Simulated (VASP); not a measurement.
# Si (Fddd) in VASP: notebook, part 2 of 2

VASP 6.6.1. The steps go on from the part before.

## Step 3: Single point, PBE

The input, INCAR:

```
PREC     = Accurate       # precision mode
ENCUT    = 520            # plane-wave cutoff, eV
EDIFF    = 1E-6           # SCF threshold, eV
ISMEAR   = 0              # smearing method
SIGMA    = 0.05           # smearing width, eV
LREAL    = F              # projectors in reciprocal space
LASPH    = T              # aspherical terms in the spheres
NELM     = 60             # most SCF steps
ALGO     = Normal         # electronic algorithm
ISIF     = 2              # what is computed and relaxed
LWAVE    = F              # write WAVECAR
LCHARG   = F              # write CHGCAR
GGA      = PE             # functional
NBANDS   = 11             # bands
```

The input, KPOINTS:

```
Automatic mesh
0
Gamma
  8 8 8
```

The input, POSCAR:

```
Si
1.0
    0.0000000000      2.8374392624      2.8306020594
    2.5366023286      0.0000000000      2.8306020594
    2.5366023286      2.8374392624      0.0000000000
Si
2
Direct
    0.5000000000      0.5000000000      0.5000000000
    0.7500000000      0.7500000000      0.7500000000
```

Potentials or basis: VASP PAW PBE potentials, release 64 (Si).

Command:

```sh
cat potpaw_PBE.64/Si/POTCAR > POTCAR
mpirun -np 1 vasp_std > vasp.out
```

OUTCAR:

```text
PREC = Accurate
   ENCUT = 520
   EDIFF = 1E-6
   ISMEAR = 0
   LREAL = F
   LASPH = T
   NELM = 60
   ISIF = 2
   GGA = PE

 ion  position               nearest neighbor table
   1  0.500  0.500  0.500-   2 2.37   2 2.37   2 2.37   2 2.37
   2  0.750  0.750  0.750-   1 2.37   1 2.37   1 2.37   1 2.37

  LATTYP: Found a face centered orthorhombic cell.
 ALAT       =     5.0732046572
 B/A-ratio  =     1.1159029650
 C/A-ratio  =     1.1185983827

  Lattice vectors:

 A1 = (   0.0000000000,   2.8374392624,  -2.8306020594)
 A2 = (   2.5366023286,   2.8374392624,   0.0000000000)
 A3 = (   2.5366023286,   0.0000000000,  -2.8306020594)

Analysis of symmetry for initial positions (statically):
=====================================================================
 Subroutine PRICEL returns:
 Original cell was already a primitive cell.

 Routine SETGRP: Setting up the symmetry group for a
 face centered orthorhombic supercell.

 Subroutine GETGRP returns: Found  8 space group operations
 (whereof  4 operations were pure point group operations)
 out of a pool of  8 trial point group operations.

The static configuration has the point symmetry D_2 .
[... 175 lines left out ...]
      3       5.4558      2.00000
      4       6.1289      0.00000
      5       8.0001      0.00000
      6       8.4189      0.00000
      7       8.4270      0.00000
      8       8.7060      0.00000
      9      12.4328      0.00000
     10      13.5583      0.00000
     11      14.1258      0.00000
[... 309 lines left out ...]
 k-point    24 :       0.3750    0.0000    0.1250
  band No.  band energies     occupation
      1      -4.6777      2.00000
      2       0.4671      2.00000
      3       3.5602      2.00000
      4       4.4402      2.00000
      5       7.9834      0.00000
      6       8.8564      0.00000
      7      10.4621      0.00000
      8      11.4345      0.00000
      9      14.2597      0.00000
     10      15.0221      0.00000
     11      15.8076      0.00000

 [... further k-points ...]

------------------------ aborting loop because EDIFF is reached ----------------------------------------

  FORCE on cell =-STRESS in cart. coord.  units (eV):
  Direction    XX          YY          ZZ          XY          YZ          ZX
  --------------------------------------------------------------------------------------
  -------------------------------------------------------------------------------------
  Total        1.3899879     -0.7828152     -0.7027525      0.0000000      0.0000000      0.0000000
  in kB       54.6554942    -30.7809515    -27.6328212      0.0000000      0.0000000      0.0000000
  external PRESSURE =      -1.2527595 kB  Pullay stress =       0.0000000 kB

 VOLUME and BASIS-vectors are now :
 -----------------------------------------------------------------------------
  energy-cutoff  :      520.00
  volume of cell :       40.75
      direct lattice vectors                 reciprocal lattice vectors
     0.000000000  2.837439262  2.830602059    -0.197114066  0.176215226  0.176640866
     2.536602329  0.000000000  2.830602059     0.197114066 -0.176215226  0.176640866
     2.536602329  2.837439262  0.000000000     0.197114066  0.176215226 -0.176640866

 POSITION                                       TOTAL-FORCE (eV/Angst)
 -----------------------------------------------------------------------------------
      2.53660      2.83744      2.83060        -0.000000      0.000000      0.000000
      3.80490      4.25616      4.24590         0.000000     -0.000000     -0.000000
 -----------------------------------------------------------------------------------
    total drift:                                0.000000     -0.000000     -0.000000

  FREE ENERGIE OF THE ION-ELECTRON SYSTEM (eV)
  ---------------------------------------------------
  free  energy   TOTEN  =       -10.7595310609 eV

  energy  without entropy=      -10.7592988712  energy(sigma->0) =      -10.75941497
```

OSZICAR:

```text
N       E                     dE             d eps       ncg     rms          rms(c)
DAV:   1     0.837823943761E+01    0.83782E+01   -0.32960E+03  2090   0.591E+02
DAV:   2    -0.103575095062E+02   -0.18736E+02   -0.17934E+02  2769   0.854E+01
DAV:   3    -0.109225290677E+02   -0.56502E+00   -0.56360E+00  2699   0.133E+01
DAV:   4    -0.109265871733E+02   -0.40581E-02   -0.40577E-02  2586   0.143E+00
DAV:   5    -0.109266297356E+02   -0.42562E-04   -0.42562E-04  2693   0.136E-01    0.472E+00
DAV:   6    -0.108113683318E+02    0.11526E+00   -0.64586E-02  2404   0.104E+00    0.287E+00
DAV:   7    -0.107582650693E+02    0.53103E-01   -0.12592E-01  2361   0.157E+00    0.166E-01
DAV:   8    -0.107593494679E+02   -0.10844E-02   -0.58955E-03  2421   0.410E-01    0.793E-02
DAV:   9    -0.107595081433E+02   -0.15868E-03   -0.17598E-04  2634   0.839E-02    0.632E-02
DAV:  10    -0.107595314708E+02   -0.23327E-04   -0.27082E-05  2530   0.287E-02    0.876E-03
DAV:  11    -0.107595310609E+02    0.40991E-06   -0.17166E-06  2605   0.654E-03
   1 F= -.10759531E+02 E0= -.10759415E+02  d E =-.232190E-03
```

Run time: 37 s. Hardware: 1 thread of Intel Xeon Platinum 8259CL at 2.50GHz (Skylake/Cascade Lake), shared host; peak memory 0.17 GiB.

What came out:

* Free energy: -10.7595 eV
* Pressure: -0.1 GPa
* Band gap on the k mesh: zero (band 4 reaches 6.13 eV, above the bottom of band 5 at 5.65 eV)

Caveat: the cell differs from its parent crystal (strain +e along x and -e along y -0.0550, strain +e along z and -e/2 along x and y +0.0350).

## Step 4: Single point, PBE

The input, INCAR:

```
SYSTEM = Si
PREC = Accurate ; ENCUT = 520
EDIFF = 1E-6 ; ISMEAR = 0
SIGMA = 0.05 ; LREAL = .False.
LASPH = .True. ; NELM = 100
ALGO = Normal ; ISIF = 2
LWAVE = .False. ; LCHARG = .False.
GGA = PE ; NBANDS = 11
```

The input, KPOINTS:

```
regular mesh
0
Gamma
  8 8 8
  0 0 0
```

The input, POSCAR:

```
Si
1.0
    0.0000000000      2.8852996837      2.7348812168
    2.5844627499      0.0000000000      2.7348812168
    2.5844627499      2.8852996837      0.0000000000
Si
2
Direct
    0.5000000000      0.5000000000      0.5000000000
    0.7500000000      0.7500000000      0.7500000000
```

Command:

```sh
cat potpaw_PBE.64/Si/POTCAR > POTCAR
mpirun -np 1 vasp_std > vasp.out
```

Run time: 44 s. Hardware: 1 thread of Intel Xeon Platinum 8259CL at 2.50GHz (Skylake/Cascade Lake), shared host; peak memory 0.17 GiB.

It converged, with:

| Property | Result |
| --- | --- |
| Free energy | -10.7727 eV |
| Pressure | -0.1 GPa |
| Band gap on the k mesh | zero (band 4 reaches 6.02 eV, above the bottom of band 5 at 5.81 eV) |

Stress tensor (GPa, compression positive):
```
 4.64  0.00  0.00
 0.00 -5.71  0.00
 0.00  0.00  0.86
```

Levels at points of the mesh, in eV from the Fermi level:
| k point | band 2 | band 3 | band 4 | band 5 | band 6 | band 7 |
| --- | --- | --- | --- | --- | --- | --- |
| (0.00, 0.00, 0.00) | -0.56 | -0.11 | 0.21 | 2.23 | 2.45 | 2.64 |
| (0.50, 0.00, 0.00) | -7.03 | -1.77 | -0.89 | 1.03 | 2.98 | 3.73 |
| (0.50, 0.50, 0.00) | -7.90 | -2.92 | -2.92 | 0.62 | 0.62 | 8.82 |
| (0.50, 0.00, 0.50) | -8.22 | -2.52 | -2.52 | 1.04 | 1.04 | 9.45 |
| (0.00, 0.50, 0.50) | -7.59 | -3.35 | -3.35 | 0.17 | 0.17 | 9.37 |

Caveat: the cell differs from its parent crystal (strain +e along x and -e along y -0.0550, strain +e along z and -e/2 along x and y +0.0000).

## Step 5: Summary

| cell | gap on the mesh (eV) | pressure (GPa) |
| --- | --- | --- |
| a = 3.946, b = 3.728, c = 3.941 Å, angles 61.9, 56.4, 61.7°, 2 atoms | 0.04 | 0.0 |
| a = 4.008, b = 3.801, c = 3.806 Å, angles 63.6, 58.1, 58.3°, 2 atoms | none | -0.1 |
| a = 3.975, b = 3.763, c = 3.874 Å, angles 62.7, 57.3, 60.0°, 2 atoms | none | -0.1 |

Alike in all rows: task single point; level PBE; potentials or basis VASP PAW PBE potentials, release 64 (Si); no spin polarisation; k mesh 8 × 8 × 8; cutoff (eV) 520; smearing gaussian 0.05 eV.

Total energies depend on the potentials used, so only differences within one code and one set of settings carry meaning.
